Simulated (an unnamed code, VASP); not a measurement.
**Cross-check of Tc between VASP and the unnamed code**

Aim: how closely do two programs agree when they are given the same cell, functional and k mesh? The cell is taken from a series of runs on this material, whose earlier steps may have relaxed, scaled, displaced or heated it; both programs get it as it stands.

Program: the unnamed code. Level of theory: plane waves, with VASP 6.6.1 beside it; PBEsol. Results are calculated unless marked as measured.

## 1. Starting point

The structure is hexagonal, space group P6_3/mmc (No. 194). Conventional cell: a = 2.724 Å, b = 2.724 Å, c = 4.359 Å, α = 90.00°, β = 90.00°, γ = 120.00°. Tc has 12 Tc at 2.69 to 2.72 Å nearest.

As a file:

```
Tc
1.0
     2.72363    0.00000    0.00000
    -1.36182    2.35873    0.00000
     0.00000    0.00000    4.35882
Tc
2
Direct
  0.33333 0.66667 0.25000
  0.66667 0.33333 0.75000
```

## 2. VASP: zone-centre phonons, PBEsol

Second derivatives magnify differences that forces hide, and they need a tight electronic threshold.

Lines of VASP's logs that name or quote its potential files are left out.

The input, INCAR:

```
SYSTEM = Tc
PREC = Accurate
ENCUT = 500
EDIFF = 1E-08
NELM = 120
ISMEAR = 1
SIGMA = 0.2
LREAL = .FALSE.
ALGO = Normal
GGA = PS
NBANDS = 19
LASPH = .TRUE.
LORBIT = 11
LWAVE = .FALSE.
LCHARG = .FALSE.
ISIF = 2
IBRION = 8
GGA_COMPAT = .FALSE.
KPAR = 2
```

The input, POSCAR:

```
Tc
1.0
    2.7236302753      0.0000000000      0.0000000000
   -1.3618151377      2.3587330089      0.0000000000
    0.0000000000      0.0000000000      4.3588231360
Tc
2
Direct
    0.3333333334      0.6666666668      0.2500000000
    0.6666666668      0.3333333334      0.7500000000
```

The input, KPOINTS:

```
Automatic mesh
0
Gamma
21 21 12
0 0 0
```

Potentials, in the order of the species: Tc_pv (PBE family, release 64).

On the command line:

```bash
mpirun -np 2 vasp_std
```

Numbers of over 12 decimals in the logs are rounded to 6 here.

The log of the run:

```text
[banner, memory and clock lines left out]
running    2 mpi-ranks, on    1 nodes
 distrk:  each k-point on    1 cores,    2 groups
 distr:  one band on    1 cores,    1 groups

 POSCAR found type information on POSCAR Tc
 POSCAR found :  1 types and       2 ions
|                                                                             |
|               ----> ADVICE to this user running VASP <----                  |
|                                                                             |
|     You enforced a specific xc type in the INCAR file but a different       |
|     [... a line on the potential file left out ...]
|     I HOPE YOU KNOW WHAT YOU ARE DOING!                                     |
|                                                                             |

 LDA part: xc-table for (Slater+PW92), standard interpolation
 POSCAR, INCAR and KPOINTS ok, starting setup
 FFT: planning ... GRIDC
 FFT: planning ... GRID_SOFT
 FFT: planning ... GRID
 WAVECAR not read
 entering main loop
       N       E                     dE             d eps       ncg     rms          rms(c)
DAV:   1     0.306516558669E+03    0.30652E+03   -0.16239E+04 12840   0.140E+03
DAV:   2    -0.166158997792E+02   -0.32313E+03   -0.31705E+03 13619   0.418E+02
DAV:   3    -0.241454694308E+02   -0.75296E+01   -0.74714E+01 14139   0.758E+01
DAV:   4    -0.241921148882E+02   -0.46645E-01   -0.46630E-01 13982   0.654E+00
DAV:   5    -0.241925472309E+02   -0.43234E-03   -0.43234E-03 14047   0.617E-01    0.261E+01
DAV:   6    -0.227233008279E+02    0.14692E+01   -0.29850E+00 13806   0.166E+01    0.810E+00
DAV:   7    -0.225448445143E+02    0.17846E+00   -0.51401E-01 14214   0.639E+00    0.949E-01
DAV:   8    -0.225327740883E+02    0.12070E-01   -0.98020E-03 13320   0.103E+00    0.171E-01
DAV:   9    -0.225328117349E+02   -0.37647E-04   -0.21768E-04 14479   0.136E-01    0.268E-02
DAV:  10    -0.225328170385E+02   -0.53036E-05   -0.12683E-05 13767   0.293E-02    0.934E-03
DAV:  11    -0.225328169643E+02    0.74274E-07   -0.54681E-07 14170   0.704E-03    0.142E-03
DAV:  12    -0.225328166417E+02    0.32262E-06   -0.72231E-08 13838   0.217E-03    0.196E-04
DAV:  13    -0.225328166526E+02   -0.10948E-07   -0.17837E-09  7716   0.348E-04    0.734E-05
DAV:  14    -0.225328166452E+02    0.73605E-08   -0.14442E-10  7137   0.930E-05
   1 F= -.22532817E+02 E0= -.22533798E+02  d E =0.294488E-02
 Linear response reoptimize wavefunctions to high precision
DAV:   1    -0.225328166460E+02   -0.74442E-09   -0.20339E-11  7293   0.340E-05
DAV:   2    -0.225328166460E+02    0.77307E-11   -0.46749E-12  6948   0.141E-05
 Linear response DOF=           2
 Linear response progress:
  Degree of freedom:   1/  2
       N       E                     dE             d eps       ncg     rms          rms(c)
RMM:   1    -0.838362490057E+00   -0.83836E+00   -0.44486E+00 60338   0.401E+01
RMM:   2    -0.928496424425E+00   -0.90134E-01   -0.14380E-01 87542   0.301E+00    0.154E-01
RMM:   3    -0.925792030807E+00    0.27044E-02   -0.23522E-03 83689   0.438E-01    0.741E-02
RMM:   4    -0.923652673469E+00    0.21394E-02   -0.65433E-04 92687   0.222E-01    0.228E-02
RMM:   5    -0.923350916053E+00    0.30176E-03   -0.70785E-05 99278   0.696E-02    0.702E-03
RMM:   6    -0.923274232778E+00    0.76683E-04   -0.17063E-05107647   0.250E-02    0.542E-03
RMM:   7    -0.923224217355E+00    0.50015E-04   -0.36646E-06106079   0.943E-03    0.884E-04
RMM:   8    -0.923262114781E+00   -0.37897E-04   -0.38504E-06104788   0.346E-03    0.381E-04
RMM:   9    -0.923274248340E+00   -0.12134E-04   -0.18015E-06109207   0.129E-03    0.929E-05
RMM:  10    -0.923277766662E+00   -0.35183E-05   -0.11953E-06115341   0.490E-04    0.255E-05
RMM:  11    -0.923278371626E+00   -0.60496E-06   -0.55535E-07107353   0.193E-04    0.852E-06
RMM:  12    -0.923278427886E+00   -0.56261E-07   -0.27979E-07105415   0.115E-04    0.441E-06
RMM:  13    -0.923278286793E+00    0.14109E-06   -0.13215E-07106206   0.728E-05    0.105E-06
RMM:  14    -0.923278310799E+00   -0.24005E-07   -0.76193E-08110358   0.535E-05    0.655E-07
RMM:  15    -0.923278355934E+00   -0.45135E-07   -0.40272E-08 96547   0.460E-05    0.422E-07
RMM:  16    -0.923278344369E+00    0.11565E-07   -0.19858E-08 66272   0.412E-05    0.204E-07
RMM:  17    -0.923278347592E+00   -0.32233E-08   -0.11171E-08 43989   0.389E-05    0.178E-07
 first order change of Fermi-energy  -0.14715E-04
 force on displaced ion       1 direction 1 :  -3.850   0.000   0.000
 Linear response progress:
  Degree of freedom:   2/  2
       N       E                     dE             d eps       ncg     rms          rms(c)
RMM:   1    -0.989153740010E+00   -0.98915E+00   -0.42594E+00 20525   0.406E+01
RMM:   2    -0.109215773818E+01   -0.10300E+00   -0.15763E-01 29603   0.314E+00    0.223E-01
RMM:   3    -0.109020379650E+01    0.19539E-02   -0.33926E-03 28728   0.461E-01    0.109E-01
RMM:   4    -0.108866986970E+01    0.15339E-02   -0.60880E-04 31851   0.214E-01    0.347E-02
RMM:   5    -0.108808123467E+01    0.58864E-03   -0.31216E-05 36194   0.764E-02    0.194E-02
RMM:   6    -0.108800131036E+01    0.79924E-04    0.99248E-05 32747   0.226E-02    0.106E-02
RMM:   7    -0.108783418733E+01    0.16712E-03   -0.13701E-05 31206   0.136E-02    0.162E-03
RMM:   8    -0.108783542807E+01   -0.12407E-05    0.60802E-05 33052   0.638E-03    0.446E-04
RMM:   9    -0.108783614292E+01   -0.71485E-06    0.17119E-05 37481   0.238E-03    0.229E-04
RMM:  10    -0.108783628418E+01   -0.14126E-06    0.54459E-06 35346   0.899E-04    0.696E-05
RMM:  11    -0.108783597730E+01    0.30688E-06    0.59531E-06 36578   0.357E-04    0.184E-05
RMM:  12    -0.108783637255E+01   -0.39525E-06    0.28907E-06 38203   0.160E-04    0.440E-06
RMM:  13    -0.108783652854E+01   -0.15599E-06    0.99523E-07 39381   0.939E-05    0.262E-06
RMM:  14    -0.108783651329E+01    0.15249E-07    0.47599E-07 35641   0.684E-05    0.748E-07
RMM:  15    -0.108783650301E+01    0.10284E-07    0.27443E-07 38565   0.541E-05    0.347E-07
RMM:  16    -0.108783651278E+01   -0.97720E-08    0.14218E-07 26274   0.477E-05    0.203E-07
RMM:  17    -0.108783650644E+01    0.63399E-08    0.66284E-08 28038   0.453E-05    0.155E-07
 first order change of Fermi-energy   0.12074E-03
 force on displaced ion       1 direction 3 :   0.000  -0.000  -0.341
 Linear response finished
```

OUTCAR, selected parts (step 2):

```text
ion  position               nearest neighbor table
   1  0.333  0.667  0.250-   2 2.69   2 2.69   2 2.69   2 2.69   2 2.69   2 2.69
   2  0.667  0.333  0.750-   1 2.69   1 2.69   1 2.69   1 2.69   1 2.69   1 2.69

  LATTYP: Found a hexagonal cell.
 ALAT       =     2.7236302753
 C/A-ratio  =     1.6003725526

 Subroutine GETGRP returns: Found 24 space group operations
 (whereof 12 operations were pure point group operations)

The static configuration has the point symmetry D_3d.
 The point group associated with its full space group is D_6h.

 Found    336 irreducible k-points:

   k-points           NKPTS =    336   k-points in BZ     NKDIM =    336   number of bands    NBANDS=     19

   dimension x,y,z NGX =    20 NGY =   20 NGZ =   32
   dimension x,y,z NGXF=    40 NGYF=   40 NGZF=   64

   ENCUT  =  500.0 eV  36.75 Ry    6.06 a.u.   4.97  4.97  7.95*2*pi/ulx,y,z

   NELECT =      26.0000    total number of electrons

 k-points in reciprocal lattice and weights: Automatic mesh
   0.00000000  0.00000000  0.00000000       0.000
   0.04761905 -0.00000000  0.00000000       0.001
   0.09523810 -0.00000000  0.00000000       0.001
   0.14285714  0.00000000  0.00000000       0.001
   0.19047619 -0.00000000  0.00000000       0.001
   0.23809524  0.00000000  0.00000000       0.001
   0.28571429  0.00000000  0.00000000       0.001
   0.33333333  0.00000000  0.00000000       0.001
   0.38095238 -0.00000000  0.00000000       0.001
[...]
0.33333333  0.28571429  0.50000000       0.002
   0.33333333  0.33333333  0.50000000       0.000

 average (electrostatic) potential at core
       1 -66.5425       2 -66.5425

  Total       -0.1413601     -0.1413601     -0.1432175      0.0000000      0.0000000     -0.0000000
  in kB       -8.0880002     -8.0880002     -8.1942763      0.0000000      0.0000000     -0.0000000
  external PRESSURE =      -8.1234256 kB  Pullay stress =       0.0000000 kB

  energy-cutoff  :      500.00
  volume of cell :       28.00
      direct lattice vectors                 reciprocal lattice vectors
     2.723630275  0.000000000  0.000000000     0.367157029  0.211978210  0.000000000
    -1.361815138  2.358733009  0.000000000     0.000000000  0.423956419  0.000000000
     0.000000000  0.000000000  4.358823136     0.000000000  0.000000000  0.229419724

 POSITION                                       TOTAL-FORCE (eV/Angst)
 -----------------------------------------------------------------------------------
     -0.00000      1.57249      1.08971        -0.000000      0.000000     -0.000000
      1.36182      0.78624      3.26912         0.000000     -0.000000      0.000000
 -----------------------------------------------------------------------------------
    total drift:                               -0.000000     -0.000000      0.000000

 Eigenvectors and eigenvalues of the dynamical matrix
 ----------------------------------------------------

   1 f  =    4.361852 THz    27.406326 2PiTHz  145.495729 cm-1    18.039163 meV
             X         Y         Z           dx          dy          dz
     -0.000000  1.572489  1.089706     0.605019   -0.365994   -0.000000
      1.361815  0.786244  3.269117    -0.605019    0.365994    0.000000

   2 f  =    4.361852 THz    27.406326 2PiTHz  145.495729 cm-1    18.039163 meV
             X         Y         Z           dx          dy          dz
     -0.000000  1.572489  1.089706    -0.365994   -0.605019    0.000000
      1.361815  0.786244  3.269117     0.365994    0.605019    0.000000

   3 f  =    1.299088 THz     8.162410 2PiTHz   43.332909 cm-1     5.372594 meV
             X         Y         Z           dx          dy          dz
     -0.000000  1.572489  1.089706     0.000000    0.000000    0.707107
      1.361815  0.786244  3.269117    -0.000000    0.000000   -0.707107

   4 f  =    0.000000 THz     0.000000 2PiTHz    0.000001 cm-1     0.000000 meV
             X         Y         Z           dx          dy          dz
     -0.000000  1.572489  1.089706    -0.050301    0.705315   -0.000000
      1.361815  0.786244  3.269117    -0.050301    0.705315    0.000000

   5 f  =    0.000000 THz     0.000000 2PiTHz    0.000000 cm-1     0.000000 meV
             X         Y         Z           dx          dy          dz
     -0.000000  1.572489  1.089706    -0.000000    0.000000   -0.707107
      1.361815  0.786244  3.269117     0.000000    0.000000   -0.707107

   6 f/i=    0.000000 THz     0.000001 2PiTHz    0.000003 cm-1     0.000000 meV
             X         Y         Z           dx          dy          dz
     -0.000000  1.572489  1.089706    -0.705315   -0.050301   -0.000000
      1.361815  0.786244  3.269117    -0.705315   -0.050301    0.000000

 ELASTIC MODULI CONTR FROM IONIC RELAXATION (kBar)
 Direction    XX          YY          ZZ          XY          YZ          ZX
 --------------------------------------------------------------------------------
 XX        -179.2719    179.2719      0.0000      0.0000      0.0000     -0.0000
 YY         179.2719   -179.2719      0.0000      0.0000      0.0000     -0.0000
 ZZ           0.0000      0.0000     -0.0000     -0.0000      0.0000      0.0000
 XY           0.0000      0.0000     -0.0000   -179.2719      0.0000      0.0000
 YZ           0.0000      0.0000      0.0000      0.0000      0.0000      0.0000
 ZX          -0.0000     -0.0000      0.0000      0.0000      0.0000     -0.0000
 --------------------------------------------------------------------------------
```

[end of part 1 of 2]

[Lines on the potential files, build, host, timing and source positions are cut from VASP's logs without a mark.]

[Logs are printed without paths, hosts, clocks, repeated set-up lines and the standing remarks that a program may print on its own settings, such as how far it seeks lower states.]

[Hosts, paths, dates, database ids (printed as entryN), source tags and the programs' standing remarks are cut or masked in the printed files.]

[VASP runs that did not converge can be left out without a line of their own.]
